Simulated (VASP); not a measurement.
# Cu2SeS with TPSS + D2: from relaxation to properties

Wanted: the relaxed cell of Cu2SeS and its properties. The steps: rough relaxation of the start cell, full relaxation (TPSS + D2), density, ELF and potential (TPSS + D2), band structure (TPSS + D2), total and projected DOS (TPSS + D2) and band structure (TPSS + D2 + SOC). The cell is invented: it takes the structure of a Materials Project entry for CuS (space group 216 there), with some of its atoms replaced by other elements, volume scaled by an estimate. It may not be a known or stable phase. Left out of this account: at least 1 further run (core levels: core levels are not valid at this level).

Main program and level: VASP 6.6.1; TPSS with D2, no spin polarisation; plane waves and PAW (Se, Cu, S).

## 1. Set-up

Before any relaxation, the start is as follows. The structure is trigonal, space group R3m (No. 160). The conventional cell has a = 3.687 Å, b = 3.687 Å, c = 18.062 Å, α = 90.00°, β = 90.00°, γ = 120.00°. Nearest to Se lie 4 Cu at 2.26 Å. Nearest to Cu lie 3 S at 2.26 Å and 1 Se at 2.26 Å. Nearest to Cu lie 3 Se at 2.26 Å and 1 S at 2.26 Å. Nearest to S lie 4 Cu at 2.26 Å. It derives from CuS. It takes the structure of a Materials Project entry for CuS (space group 216 there), with some of its atoms replaced by other elements, volume scaled by an estimate. Farther neighbours and most contacts between anions are not listed.

Structure file:

```xyz
4
Lattice="1.8434 1.0643 6.0206 -1.8434 1.0643 6.0206 0.0000 -2.1286 6.0206" Properties=species:S:1:pos:R:3 pbc="T T T"
Se    0.0000    0.0000    0.0000
Cu    0.0000    0.0000    2.2577
Cu    0.0000    0.0000   11.2886
S     0.0000    0.0000    9.0309
```

## 2. Rough relaxation of the start cell

The start is only an estimate, so a cheap relaxation brings it near a minimum before any careful run. TPSS is an older meta-GGA. A dispersion term adds the long-range attraction that semilocal functionals lack. D2 adds a pairwise C6 term with fixed coefficients.

INCAR

```
SYSTEM = Cu2SeS
PREC = Normal
ENCUT = 400
EDIFF = 1E-05
NELM = 60
ISMEAR = -1
SIGMA = 0.05
LREAL = .FALSE.
ALGO = Normal
METAGGA = TPSS
IVDW = 10
LASPH = .TRUE.
NBANDS = 23
LORBIT = 11
LWAVE = .FALSE.
LCHARG = .FALSE.
KPAR = 2
IBRION = 2
NSW = 40
ISIF = 3
EDIFFG = -0.04
```

POSCAR

```
Cu2SeS
1.0
    1.8434200000      1.0642990000      6.0205850000
   -1.8434200000      1.0642990000      6.0205850000
    0.0000000000     -2.1285980000      6.0205850000
Se Cu S
1 2 1
Direct
    0.0000000000      0.0000000000      0.0000000000
    0.1250000000      0.1250000000      0.1250000000
    0.6250000000      0.6250000000      0.6250000000
    0.5000000000      0.5000000000      0.5000000000
```

KPOINTS

```
Automatic mesh
0
Gamma
5 5 5
0 0 0
```

PAW data sets: Se, Cu and S (PBE family, release 64).

The run is started by

```bash
$ mpirun -np 2 vasp_std
```

Log:

```text
[banner, memory and clock lines left out]
running    2 mpi-ranks, on    1 nodes
 distrk:  each k-point on    1 cores,    2 groups
 distr:  one band on    1 cores,    1 groups

 POSCAR found type information on POSCAR SeCuS
 POSCAR found :  3 types and       4 ions
|                                                                             |
|               ----> ADVICE to this user running VASP <----                  |
|                                                                             |
|     You enforced a specific xc type in the INCAR file but a different       |
|     [... a line on the potential file left out ...]
|     I HOPE YOU KNOW WHAT YOU ARE DOING!                                     |
|                                                                             |

 LDA part: xc-table for (None), standard interpolation
 POSCAR, INCAR and KPOINTS ok, starting setup
 FFT: planning ... GRIDC
 FFT: planning ... GRID_SOFT
 FFT: planning ... GRID
 WAVECAR not read
 entering main loop
       N       E                     dE             d eps       ncg     rms          rms(c)
DAV:   1     0.199307050234E+03    0.19931E+03   -0.13128E+04   874   0.155E+03
DAV:   2    -0.250238150725E+02   -0.22433E+03   -0.21459E+03   881   0.324E+02
DAV:   3    -0.450345341543E+02   -0.20011E+02   -0.19183E+02  1190   0.115E+02
DAV:   4    -0.458940232174E+02   -0.85949E+00   -0.85719E+00  1150   0.227E+01
DAV:   5    -0.459271517174E+02   -0.33128E-01   -0.33117E-01  1217   0.414E+00    0.165E+01
DAV:   6    -0.472109629887E+02   -0.12838E+01   -0.50989E+01  1159   0.181E+02    0.117E+01
DAV:   7    -0.440268512399E+02    0.31841E+01   -0.12146E+01  1105   0.112E+02    0.274E+00
DAV:   8    -0.441775907761E+02   -0.15074E+00   -0.18127E+00  1388   0.213E+01    0.217E+00
DAV:   9    -0.441507113639E+02    0.26879E-01   -0.17674E-01  1288   0.268E+01    0.157E+00
DAV:  10    -0.441281777569E+02    0.22534E-01   -0.10668E-01  1381   0.128E+01    0.527E-01
DAV:  11    -0.441293389616E+02   -0.11612E-02   -0.29445E-02  1395   0.316E+00    0.259E-01
DAV:  12    -0.441285468306E+02    0.79213E-03   -0.41373E-03  1334   0.113E+00    0.134E-01
DAV:  13    -0.441283499330E+02    0.19690E-03   -0.15339E-03  1459   0.102E+00    0.574E-02
DAV:  14    -0.441283438203E+02    0.61127E-05   -0.32957E-04  1395   0.233E-01    0.476E-02
DAV:  15    -0.441283541243E+02   -0.10304E-04   -0.19257E-04  1359   0.147E-01    0.234E-02
DAV:  16    -0.441283384564E+02    0.15668E-04   -0.28700E-05   963   0.126E-01    0.633E-03
DAV:  17    -0.441283412891E+02   -0.28327E-05   -0.18795E-05   781   0.287E-02
   1 F= -.45729122E+02 E0= -.45721196E+02  d E =-.457291E+02
 curvature:   0.00 expect dE= 0.000E+00 dE for cont linesearch  0.000E+00
 trial: gam= 0.00000 g(F)=  0.879E-01 g(S)=  0.359E-02 ort = 0.000E+00 (trialstep = 0.100E+01)
 search vector abs. value=  0.915E-01
 bond charge predicted
       N       E                     dE             d eps       ncg     rms          rms(c)
DAV:   1    -0.442704734975E+02   -0.14214E+00   -0.27756E+01  1311   0.474E+01    0.207E+00
DAV:   2    -0.442604711240E+02    0.10002E-01   -0.57807E-01  1084   0.235E+01    0.117E+00
DAV:   3    -0.442299224107E+02    0.30549E-01   -0.14809E-01  1091   0.142E+01    0.659E-01
DAV:   4    -0.442278629572E+02    0.20595E-02   -0.28211E-02  1268   0.864E+00    0.487E-01
DAV:   5    -0.442243917926E+02    0.34712E-02   -0.93461E-03  1388   0.391E+00    0.144E-01
DAV:   6    -0.442242913341E+02    0.10046E-03   -0.97963E-04  1392   0.440E-01    0.760E-02
DAV:   7    -0.442242514476E+02    0.39887E-04   -0.18556E-04  1374   0.119E-01    0.239E-02
DAV:   8    -0.442242443975E+02    0.70500E-05   -0.14897E-05   703   0.772E-02
   2 F= -.45798340E+02 E0= -.45790303E+02  d E =-.692178E-01
[... from here on, the cycles between the ionic steps are left out ...]
   3 F= -.45825040E+02 E0= -.45816778E+02  d E =-.959185E-01
   4 F= -.45847258E+02 E0= -.45839125E+02  d E =-.222174E-01
   5 F= -.45848076E+02 E0= -.45839928E+02  d E =-.230355E-01
   6 F= -.45853465E+02 E0= -.45845126E+02  d E =-.538934E-02
   7 F= -.45853479E+02 E0= -.45845143E+02  d E =-.540349E-02
   8 F= -.45853479E+02 E0= -.45845156E+02  d E =-.540318E-02
   9 F= -.45853451E+02 E0= -.45845143E+02  d E =0.276956E-04
 trial-energy change:    0.000028  1 .order   -0.000017   -0.000934    0.000899
 step:   0.5433(harm=  0.5854)  dis= 0.00276  next Energy=   -45.853695 (dE=-0.216E-03)
 bond charge predicted
       N       E                     dE             d eps       ncg     rms          rms(c)
DAV:   1    -0.442445084841E+02   -0.28355E-02   -0.50698E-02  1325   0.236E+00    0.203E-01
DAV:   2    -0.442444313033E+02    0.77181E-04   -0.53720E-03  1172   0.222E+00    0.127E-01
DAV:   3    -0.442441360732E+02    0.29523E-03   -0.14648E-03  1108   0.180E+00    0.849E-02
DAV:   4    -0.442440821916E+02    0.53882E-04   -0.40463E-04  1223   0.117E+00    0.520E-02
DAV:   5    -0.442440469892E+02    0.35202E-04   -0.12701E-04  1325   0.457E-01    0.194E-02
DAV:   6    -0.442440427548E+02    0.42345E-05   -0.84522E-06   444   0.797E-02
  10 F= -.45853661E+02 E0= -.45845347E+02  d E =-.182115E-03
 curvature:  -0.37 expect dE=-0.251E-04 dE for cont linesearch -0.178E-05
 trial: gam=-0.02839 g(F)=  0.337E-04 g(S)=  0.336E-04 ort = 0.705E-04 (trialstep = 0.103E+01)
 search vector abs. value=  0.641E-04
 reached required accuracy - stopping structural energy minimisation
```

Elapsed: 2.9 min, on 2 MPI ranks of Intel Xeon 6975P-C (Granite Rapids), shared host; peak memory 0.38 GiB; 5.8 min of CPU time.

Lines that name or quote the potential files are left out of all logs, and their timing lines are given in words.

From OUTCAR (step 2):

```text
ion  position               nearest neighbor table
   1  0.000  0.000  0.000-   3 2.26   3 2.26   3 2.26   2 2.26
   2  0.125  0.125  0.125-   4 2.26   4 2.26   4 2.26   1 2.26
   3  0.625  0.625  0.625-   1 2.26   1 2.26   1 2.26   4 2.26
   4  0.500  0.500  0.500-   2 2.26   2 2.26   2 2.26   3 2.26

  LATTYP: Found a trigonal (rhomboedric) cell.
 ALAT       =     6.3857946569
 COS(alpha) =     0.8333333572

 Subroutine GETGRP returns: Found  6 space group operations
 (whereof  6 operations were pure point group operations)

The static configuration has the point symmetry C_3v.

 Found     19 irreducible k-points:

   k-points           NKPTS =     19   k-points in BZ     NKDIM =     19   number of bands    NBANDS=     23

   dimension x,y,z NGX =    32 NGY =   32 NGZ =   32
   dimension x,y,z NGXF=    64 NGYF=   64 NGZF=   64

   ENCUT  =  400.0 eV  29.40 Ry    5.42 a.u.  10.41 10.41 10.41*2*pi/ulx,y,z

   NELECT =      34.0000    total number of electrons

 k-points in reciprocal lattice and weights: Automatic mesh
   0.00000000  0.00000000  0.00000000       0.008
   0.20000000  0.00000000 -0.00000000       0.048
   0.40000000 -0.00000000 -0.00000000       0.048
   0.20000000  0.20000000 -0.00000000       0.048
   0.40000000  0.20000000 -0.00000000       0.096
  -0.40000000  0.20000000  0.00000000       0.096
  -0.20000000  0.20000000  0.00000000       0.048
   0.40000000  0.40000000 -0.00000000       0.048
  -0.40000000  0.40000000  0.00000000       0.048
[...]
0.40000000  0.40000000  0.40000000       0.016
  -0.40000000  0.40000000  0.40000000       0.048

 average (electrostatic) potential at core
       1 -54.6943       2 -68.2094       3 -68.3079       4 -87.6563

 E-fermi :   4.5541

 k-point     1 :       0.0000    0.0000    0.0000
  band No.  band energies     occupation
    ...
      9       1.7466      2.00000
     10       1.7466      2.00000
     11       1.8924      2.00000
     12       1.8924      2.00000
     13       1.9941      2.00000
     14       4.7333      0.05403
     15       4.7333      0.05403
     16       5.8057      0.00000
     17       5.9534      0.00000
     18       5.9534      0.00000
    ...

 k-point     2 :       0.2000    0.0000   -0.0000
  band No.  band energies     occupation
    ...
     12       1.8690      2.00000
     13       2.1414      2.00000
     14       3.3474      2.00000
     15       4.2929      1.98930
     16       4.3006      1.98753
     17       5.2002      0.00000
     18       5.3003      0.00000
     19       9.5140      0.00000
     20      10.2757      0.00000
     21      11.1622      0.00000
    ...

 k-point     3 :       0.4000   -0.0000   -0.0000
  band No.  band energies     occupation
    ...
     14       2.6183      2.00000
     15       2.8004      2.00000
     16       3.6801      2.00000
     17       3.9972      1.99997
     18       4.1741      1.99900
     19       9.6394      0.00000
     20       9.9411      0.00000
     21      11.3553      0.00000
     22      12.3881      0.00000
     23      13.0006      0.00000

  Number of pair interactions contributing to vdW energy:   73922

  Edisp (eV):   -1.60962

  Total      -0.03665    -0.03665     0.01014     0.00000     0.00000     0.00000
  in kB      -0.82960    -0.82960     0.22951     0.00000     0.00000     0.00000
  external pressure =       -0.48 kB  Pullay stress =        0.00 kB

  energy-cutoff  :      400.00
  volume of cell :       70.78
      direct lattice vectors                 reciprocal lattice vectors
     1.840527052  1.062628756  6.031324027     0.271661315  0.156843738  0.055267025
    -1.840527052  1.062628756  6.031324027    -0.271661315  0.156843738  0.055267025
     0.000000000 -2.125257512  6.031324027     0.000000000 -0.313687477  0.055267025

 POSITION                                       TOTAL-FORCE (eV/Angst)
 -----------------------------------------------------------------------------------
      0.00000      0.00000      0.04151         0.000000      0.000000      0.009106
      0.00000      0.00000      2.39229         0.000000     -0.000000     -0.014164
      0.00000      0.00000     11.18154         0.000000      0.000000     -0.011646
      0.00000      0.00000      9.00213         0.000000     -0.000000      0.016703
 -----------------------------------------------------------------------------------
    total drift:                               -0.000000     -0.000005     -0.000090

  FREE ENERGIE OF THE ION-ELECTRON SYSTEM (eV)
  ---------------------------------------------------
  free  energy   TOTEN  =       -45.8536610987 eV

  energy  without entropy=      -45.8370321950  energy(sigma->0) =      -45.84534665

 reached required accuracy - stopping structural energy minimisation

 total charge
# of ion       s       p       d       tot
------------------------------------------
    1        1.451   2.353   0.066   3.870
    2        0.430   0.466   9.170  10.066
    3        0.440   0.458   9.170  10.068
    4        1.322   2.393   0.000   3.715
--------------------------------------------------
tot          3.643   5.671  18.406  27.720

[... 3 further parts left out ...]
```

This run has no spin polarisation, although Cu can carry a moment. The k-mesh is coarse for a metal. This relaxation is a rough one on cheap settings, only to bring the start near its minimum. The PAW data sets were made with PBE, which is usual practice but a small mismatch for other functionals. The run keeps the 6 symmetry operations of its start, so it cannot find a distortion of lower symmetry.

The steps of the relaxation:

```tsv
step	energy less that of the first step (eV)	largest force (eV/Å)	pressure (GPa)	volume (Å³)
1	0.0000	0.9580	0.70	70.87
2	-0.0692	0.5626	-0.79	71.67
3	-0.0959	0.3788	-1.97	72.51
4	-0.1181	0.2542	1.33	70.13
5	-0.1190	0.2618	0.77	70.54
6	-0.1243	0.0651	0.22	70.86
7	-0.1244	0.0518	-0.14	70.85
8	-0.1244	0.0603	-0.13	70.84
9	-0.1243	0.0350	0.48	70.71
10	-0.1245	0.0167	-0.05	70.78
```

```tsv
conventional cell, symmetrised	before	after	change
a (Å)	3.687	3.681	-0.2 %
b (Å)	3.687	3.681	-0.2 %
c (Å)	18.062	18.094	+0.2 %
volume (Å³/atom)	17.72	17.69	-0.1 %
```

The atoms that moved most (Å, as changes of fractional coordinates times the final cell):

```tsv
atom	dx	dy	dz	length
Cu2	0.000	0.000	0.131	0.131
Cu3	0.000	0.000	-0.127	0.127
S4	0.000	0.000	-0.045	0.045
Se1	0.000	0.000	0.042	0.042
```

Final coordinates:

```xyz
4
Lattice="1.8405 1.0626 6.0313 -1.8405 1.0626 6.0313 0.0000 -2.1253 6.0313" Properties=species:S:1:pos:R:3 pbc="T T T"
Se    0.0000    0.0000    0.0415
Cu    0.0000    0.0000    2.3923
Cu    0.0000    0.0000   11.1815
S     0.0000    0.0000    9.0021
```

This step gave:

```
electrons                              : 34
bands                                  : 23
irreducible k-points                   : 19
symmetry operations                    : 6
free energy (TOTEN)                    : -45.85 eV
energy at zero smearing                : -45.85 eV
Fermi energy                           : 4.554 eV
pressure                               : -0.04766 GPa
metallic, judged on the points sampled : yes
SCF cycles over all ionic steps        : 79
```

It ends with a largest force of 0.017 eV/Å and a pressure of -0.05 GPa.

(Continued in part 2 of 4.)

[Lines on the potential files, build, host, timing and source positions are cut from VASP's logs without a mark.]

[Logs are printed without paths, hosts, clocks, repeated set-up lines and the standing remarks that a program may print on its own settings, such as how far it seeks lower states.]

[Hosts, paths, dates, database ids (printed as entryN), source tags and the programs' standing remarks are cut or masked in the printed files.]

[A measured line is paired with the nearest computed mode of its activity, which favours agreement.]

[In band tables of VASP the shares of atoms and orbitals are scaled to a sum of 1 inside the atoms' spheres.]
